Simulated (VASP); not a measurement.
# InAg3 (P4/mmm) in VASP: further runs

The runs below take InAg3 through single point, with PBEsol.

All numbers are computed with VASP 6.6.1; they aren't measurements. Logs are shortened: lines on timing, memory, paths and dates and some standing lists are left out, and cuts for length are marked.

## 1. The cell of the first run

Symmetry: P4/mmm, No. 123, tetragonal system. The conventional cell has a = 4.061 Å, b = 4.061 Å, c = 4.144 Å, α = 90.00°, β = 90.00°, γ = 90.00°. Within 3.8 Å of In (site symmetry 4/mmm) lie 12 Ag at 2.87 to 2.90 Å. Within 3.8 Å of Ag (site symmetry mmm) lie 8 Ag at 2.87 to 2.90 Å and 4 In at 2.90 Å. Within 3.8 Å of Ag (site symmetry 4/mmm) lie 4 In at 2.87 Å and 8 Ag at 2.90 Å.

## 2. Single point, PBEsol (equal xx and yy strain of -2 %)

INCAR reads:

```
PREC = Accurate
ENCUT = 520
EDIFF = 1E-6
ISMEAR = -1
SIGMA = 0.05
LREAL = F
LASPH = T
NELM = 60
ALGO = Normal
ISIF = 2
LWAVE = F
LCHARG = T
GGA = PS
LELF = T
LVHAR = T
NBANDS = 31
```

KPOINTS reads:

```
Automatic mesh
0
Gamma
  9 9 9
```

POSCAR reads:

```
InAg3
1.0
    4.0611200000      0.0000000000      0.0000000000
    0.0000000000      4.0611200000      0.0000000000
    0.0000000000      0.0000000000      4.1440000000
In Ag
1 3
Direct
    0.0000000000      0.0000000000      0.0000000000
    0.0000000000      0.5000000000      0.5000000000
    0.5000000000      0.0000000000      0.5000000000
    0.5000000000      0.5000000000      0.0000000000
```

Potentials or basis: VASP PAW PBE potentials, release 64 (In_d, Ag).

Started as:

```bash
cat potpaw_PBE.64/In_d/POTCAR potpaw_PBE.64/Ag/POTCAR > POTCAR
mpirun -np 1 vasp_std > vasp.out
```

OUTCAR:

```text
PREC = Accurate
   ENCUT = 520
   EDIFF = 1E-6
   ISMEAR = -1
   LREAL = F
   LASPH = T
   NELM = 60
   ISIF = 2
   GGA = PS

 ion  position               nearest neighbor table
   1  0.000  0.000  0.000-   4 2.87   4 2.87   4 2.87   4 2.87   3 2.90   2 2.90   3 2.90   2 2.90
                             3 2.90   2 2.90   3 2.90   2 2.90
   2  0.000  0.500  0.500-   3 2.87   3 2.87   3 2.87   3 2.87   4 2.90   1 2.90   1 2.90   1 2.90
                             4 2.90   4 2.90   4 2.90   1 2.90
   3  0.500  0.000  0.500-   2 2.87   2 2.87   2 2.87   2 2.87   4 2.90   1 2.90   4 2.90   4 2.90
                             1 2.90   4 2.90   1 2.90   1 2.90
   4  0.500  0.500  0.000-   1 2.87   1 2.87   1 2.87   1 2.87   3 2.90   2 2.90   3 2.90   3 2.90
                             3 2.90   2 2.90   2 2.90   2 2.90

  LATTYP: Found a simple tetragonal cell.
 ALAT       =     4.0611200000
 C/A-ratio  =     1.0204081633

  Lattice vectors:

 A1 = (   4.0611200000,   0.0000000000,   0.0000000000)
 A2 = (   0.0000000000,   4.0611200000,   0.0000000000)
 A3 = (   0.0000000000,   0.0000000000,   4.1440000000)

Analysis of symmetry for initial positions (statically):
=====================================================================
 Subroutine PRICEL returns:
 Original cell was already a primitive cell.

 Routine SETGRP: Setting up the symmetry group for a
 simple tetragonal supercell.

 Subroutine GETGRP returns: Found 16 space group operations
 (whereof 16 operations were pure point group operations)
 out of a pool of 16 trial point group operations.

The static configuration has the point symmetry D_4h.

Analysis of symmetry for dynamics (positions and initial velocities):
=====================================================================
 Subroutine PRICEL returns:
 Original cell was already a primitive cell.

 Routine SETGRP: Setting up the symmetry group for a
 simple tetragonal supercell.

 Subroutine GETGRP returns: Found 16 space group operations
 (whereof 16 operations were pure point group operations)
 out of a pool of 16 trial point group operations.

The dynamic configuration has the point symmetry D_4h.

 Subroutine INISYM returns: Found 16 space group operations
 (whereof 16 operations are pure point group operations),
 and found     1 'primitive' translations

----------------------------------------------------------------------------------------

                                     Primitive cell

  volume of cell :      68.3457

  direct lattice vectors                    reciprocal lattice vectors
     4.061120000  0.000000000  0.000000000     0.246237491  0.000000000  0.000000000
     0.000000000  4.061120000  0.000000000     0.000000000  0.246237491  0.000000000
     0.000000000  0.000000000  4.144000000     0.000000000  0.000000000  0.241312741

  length of vectors
     4.061120000  4.061120000  4.144000000     0.246237491  0.246237491  0.241312741

  position of ions in fractional coordinates (direct lattice)
     0.000000000  0.000000000  0.000000000
     0.000000000  0.500000000  0.500000000
     0.500000000  0.000000000  0.500000000
     0.500000000  0.500000000  0.000000000

  ion indices of the primitive-cell ions
   primitive index   ion index
                 1           1
                 2           2
                 3           3
                 4           4

----------------------------------------------------------------------------------------

 KPOINTS: Automatic mesh

Automatic generation of k-mesh.
 Grid dimensions read from file:
 generate k-points for:    9    9    9

 Generating k-lattice:

  Cartesian coordinates                     Fractional coordinates (reciprocal lattice)
     0.027359721  0.000000000  0.000000000     0.111111111  0.000000000  0.000000000
     0.000000000  0.027359721  0.000000000     0.000000000  0.111111111  0.000000000
     0.000000000  0.000000000  0.026812527     0.000000000  0.000000000  0.111111111

  Length of vectors
     0.027359721  0.027359721  0.026812527

  Shift w.r.t. Gamma in fractional coordinates (k-lattice)
     0.000000000  0.000000000  0.000000000

 Subroutine IBZKPT returns following result:
 ===========================================

 Found     75 irreducible k-points:

 Following reciprocal coordinates:
            Coordinates               Weight
  0.000000  0.000000  0.000000      1.000000
  0.111111  0.000000  0.000000      4.000000
  0.222222  0.000000  0.000000      4.000000
  0.333333  0.000000  0.000000      4.000000
  0.444444  0.000000  0.000000      4.000000
  0.111111  0.111111  0.000000      4.000000
[... 16 lines left out ...]
  0.333333  0.111111  0.111111     16.000000
  0.444444  0.111111  0.111111     16.000000
 [... further k-points ...]
   k-points           NKPTS =     75   k-points in BZ     NKDIM =     75   number of bands    NBANDS=     31
   number of dos      NEDOS =    301   number of ions     NIONS =      4
   total plane-waves  NPLWV =  28800
   dimension x,y,z NGX =    30 NGY =   30 NGZ =   32
   dimension x,y,z NGXF=    60 NGYF=   60 NGZF=   64
   ions per type =               1   3
   NGX,Y,Z   is equivalent  to a cutoff of  12.28, 12.28, 12.84 a.u.
   NGXF,Y,Z  is equivalent  to a cutoff of  24.56, 24.56, 25.68 a.u.
 SYSTEM =  unknown system
   PREC   = accura    normal or accurate (medium, high low for compatibility)
   ISTART =      0    job   : 0-new  1-cont  2-samecut
   ICHARG =      2    charge: 1-file 2-atom 10-const
   ISPIN  =      1    spin polarized calculation?
   LNONCOLLINEAR =      F non collinear calculations
   LSORBIT =      F    spin-orbit coupling
   LASPH  =      T    aspherical Exc in radial PAW
   ENCUT  =  520.0 eV  38.22 Ry    6.18 a.u.   7.55  7.55  7.71*2*pi/ulx,y,z
   NELM   =     60;   NELMIN=  2; NELMDL= -5     # of ELM steps
   EDIFF  = 0.1E-05   stopping-criterion for ELM
   LREAL  =      F    real-space projection
   EDIFFG = 0.1E-04   stopping-criterion for IOM
   NSW    =      0    number of steps for IOM
   IBRION =     -1    ionic relax: 0-MD 1-quasi-New 2-CG
   NFREE  =      0    steps in history (QN), initial steepest desc. (CG)
   ISIF   =      2    stress and relaxation
   ISYM   =      2    0-nonsym 1-usesym 2-fastsym
   POTIM  = 0.5000    time-step for ionic-motion
   TEBEG  =    0.0;   TEEND  =   0.0 temperature during run
   PSTRESS=    0.0 pullay stress
   NELECT =      46.0000    total number of electrons
   NUPDOWN=      -1.0000    fix difference up-down
   EMIN   =  10.00;   EMAX   =-10.00  energy-range for DOS
   EFERMI =   0.00;   METHOD = LEGACY
   ISMEAR =    -1;   SIGMA  =   0.05  broadening in eV -4-tet -1-fermi 0-gaus
   EFERMI_NEDOS =   21; number of points for ismear=-14 and -15
   IALGO  =     38    algorithm
   IMIX   =      4    mixing-type and parameters
     AMIX     =   0.40;   BMIX     =  1.00
     AMIX_MAG =   1.60;   BMIX_MAG =  1.00
  volume/ion in A,a.u.               =      17.09       115.30
  Fermi-wavevector in a.u.,A,eV,Ry     =   1.434686  2.711164 28.005212  2.058325
  Thomas-Fermi vector in A             =   2.554068
   LORBIT       =      0    0 simple, 1 ext, 2 COOP (PROOUT), +10 PAW based schemes
   GGA     = PS    functional components
   LHFCALC =     F    Hartree Fock is set to
   AEXX    =    0.0000 exact exchange contribution
   IVDW    =     0    specifies the selected vdW correction
   LEPSILON=     F    determine dielectric tensor
   LRPA    =     F    only Hartree local field effects (RPA)
 non-spin polarized calculation
  energy-cutoff  :      520.00
  volume of cell :       68.35
 maximum number of plane-waves:      1860
 NGX is ok and might be reduce to    30
   NGX = 15   NGY = 15   NGZ = 15

 number of electron      45.9999989 magnetization

 Free energy of the ion-electron system (eV)
  ---------------------------------------------------
  ext. energy  EPLUGINS =         0.00000000
  ---------------------------------------------------
  free energy    TOTEN  =       -13.09388582 eV

  energy without entropy =      -13.07693657  energy(sigma->0) =      -13.08541119

 E-fermi :   9.8370     XC(G=0): -12.4732

 val. band max:        9.8261917684   @ k =   0.2222   0.1111   0.0000
 cond. band min:       9.8371758039   @ k =   0.0000   0.0000   0.1111
 fundamental gap:      0.0109840355
 Fermi energy:         9.8370353398

 k-point     1 :       0.0000    0.0000    0.0000
  band No.  band energies     occupation
      1      -5.0435      2.00000
      2      -5.0343      2.00000
      3      -5.0042      2.00000
      4      -4.9890      2.00000
      5      -4.9890      2.00000
      6      -0.0216      2.00000
[... 23 lines left out ...]
     30      18.1051      0.00000
     31      19.0856      0.00000

 k-point     2 :       0.1111    0.0000    0.0000
  band No.  band energies     occupation
      1      -5.0352      2.00000
      2      -5.0265      2.00000
      3      -5.0008      2.00000
      4      -4.9879      2.00000
      5      -4.9864      2.00000
      6       0.1023      2.00000
[... 23 lines left out ...]
     30      18.0331      0.00000
     31      18.8148      0.00000

 k-point     3 :       0.2222    0.0000    0.0000
  band No.  band energies     occupation
      1      -5.0234      2.00000
      2      -4.9974      2.00000
      3      -4.9920      2.00000
      4      -4.9850      2.00000
      5      -4.9796      2.00000
      6       0.4668      2.00000
[... 23 lines left out ...]
     30      17.7049      0.00000
     31      17.8949      0.00000

 k-point     4 :       0.3333    0.0000    0.0000
  band No.  band energies     occupation
      1      -5.0118      2.00000
      2      -4.9820      2.00000
      3      -4.9816      2.00000
      4      -4.9719      2.00000
      5      -4.9624      2.00000
      6       1.0413      2.00000
[... 635 lines left out ...]
     30      17.9151      0.00000
     31      19.0029      0.00000

 k-point    23 :       0.3333    0.1111    0.1111
  band No.  band energies     occupation
      1      -5.0010      2.00000
      2      -4.9853      2.00000
      3      -4.9790      2.00000
      4      -4.9740      2.00000
      5      -4.9521      2.00000
      6       1.2382      2.00000
[... 23 lines left out ...]
     30      18.3644      0.00000
     31      18.6729      0.00000

 k-point    24 :       0.4444    0.1111    0.1111
  band No.  band energies     occupation
      1      -4.9919      2.00000
      2      -4.9820      2.00000
      3      -4.9772      2.00000
      4      -4.9726      2.00000
      5      -4.9306      2.00000
      6       1.8400      2.00000
[... 23 lines left out ...]
     30      17.9858      0.00000
     31      19.2105      0.00000

 [... further k-points ...]

------------------------ aborting loop because EDIFF is reached ----------------------------------------

  FORCE on cell =-STRESS in cart. coord.  units (eV):
  Direction    XX          YY          ZZ          XY          YZ          ZX
  --------------------------------------------------------------------------------------
  -------------------------------------------------------------------------------------
  Total        1.7630361      1.7630361      1.8090046      0.0000000     -0.0000000     -0.0000000
  in kB       41.3295238     41.3295238     42.4071278      0.0000000     -0.0000000     -0.0000000
  external PRESSURE =      41.6887252 kB  Pullay stress =       0.0000000 kB

 VOLUME and BASIS-vectors are now :
 -----------------------------------------------------------------------------
  energy-cutoff  :      520.00
  volume of cell :       68.35
      direct lattice vectors                 reciprocal lattice vectors
     4.061120000  0.000000000  0.000000000     0.246237491  0.000000000  0.000000000
     0.000000000  4.061120000  0.000000000     0.000000000  0.246237491  0.000000000
     0.000000000  0.000000000  4.144000000     0.000000000  0.000000000  0.241312741

 POSITION                                       TOTAL-FORCE (eV/Angst)
 -----------------------------------------------------------------------------------
      0.00000      0.00000      0.00000         0.000000      0.000000      0.000000
      0.00000      2.03056      2.07200         0.000000      0.000000      0.000000
      2.03056      0.00000      2.07200         0.000000      0.000000      0.000000
      2.03056      2.03056      0.00000         0.000000      0.000000      0.000000
 -----------------------------------------------------------------------------------
    total drift:                                0.000000      0.000000     -0.000000

  FREE ENERGIE OF THE ION-ELECTRON SYSTEM (eV)
  ---------------------------------------------------
  free  energy   TOTEN  =       -13.0938858176 eV

  energy  without entropy=      -13.0769365708  energy(sigma->0) =      -13.08541119
```

It took 3 min on 1 thread of Intel Xeon 8259CL, shared host; peak memory 0.27 GiB.

Results:

- Free energy: -13.0939 eV
- Pressure: 4.2 GPa
- Band gap on the k mesh: zero (bands 23 and 24 overlap by 4.24 eV)

Caveat: the cell differs from its parent crystal (equal xx and yy strain of -2 %); the cell stands under pressure; the PAW data sets were made with another functional, which shifts forces and pressure a little; spin-orbit coupling is left out, which moves the levels of the heavy elements.

## 3. Single point, PBEsol (equal xx and yy strain of -1 %)

INCAR reads:

```
SYSTEM = InAg3
PREC     = Accurate       ! precision mode
ENCUT    = 520            ! plane-wave cutoff, eV
EDIFF    = 1E-7           ! SCF threshold, eV
ISMEAR   = -1             ! smearing method
SIGMA    = 0.05           ! smearing width, eV
LREAL    = .False.        ! projectors in reciprocal space
LASPH    = .True.         ! aspherical terms in the spheres
NELM     = 80             ! most SCF steps
ALGO     = Normal         ! electronic algorithm
ISIF     = 2              ! what is computed and relaxed
LWAVE    = .False.        ! write WAVECAR
LCHARG   = .False.        ! write CHGCAR
GGA      = PS             ! functional
NBANDS   = 31             ! bands
```

KPOINTS reads:

```
Automatic mesh
0
Gamma
  9 9 9
  0 0 0
```

POSCAR, as its differences from that of step 2:

```diff
@@ -2,4 +2,4 @@
 1.0
-    4.0611200000      0.0000000000      0.0000000000
-    0.0000000000      4.0611200000      0.0000000000
+    4.1025600000      0.0000000000      0.0000000000
+    0.0000000000      4.1025600000      0.0000000000
     0.0000000000      0.0000000000      4.1440000000
```

Potentials or basis: VASP PAW PBE potentials, release 64 (In_d, Ag).

Started as:

```bash
cat potpaw_PBE.64/In_d/POTCAR potpaw_PBE.64/Ag/POTCAR > POTCAR
mpirun -np 1 vasp_std > vasp.out
```

It took 2.6 min on 1 thread of Intel Xeon 8259CL, shared host; peak memory 0.27 GiB.

The run converged. Its results:

```yaml
Free_energy: -13.1199 eV
Pressure: 1.7 GPa
Band_gap_on_the_k_mesh: zero (bands 23 and 24 overlap by 4.19 eV)
```

Stress tensor (GPa, compression positive):
```
1.69 0.00 0.00
0.00 1.69 0.00
0.00 0.00 1.84
```

Levels at points of the mesh, in eV from the Fermi level:
```tsv
k point	band 20	band 21	band 22	band 23	band 24	band 25	band 26	band 27
(0.00, 0.00, 0.00)	-3.37	-3.33	-0.48	-0.33	-0.33	3.14	4.74	4.90
```

Caveat: the cell differs from its parent crystal (equal xx and yy strain of -1 %); the PAW data sets were made with another functional, which shifts forces and pressure a little; spin-orbit coupling is left out, which moves the levels of the heavy elements.

[end of part 1 of 2]
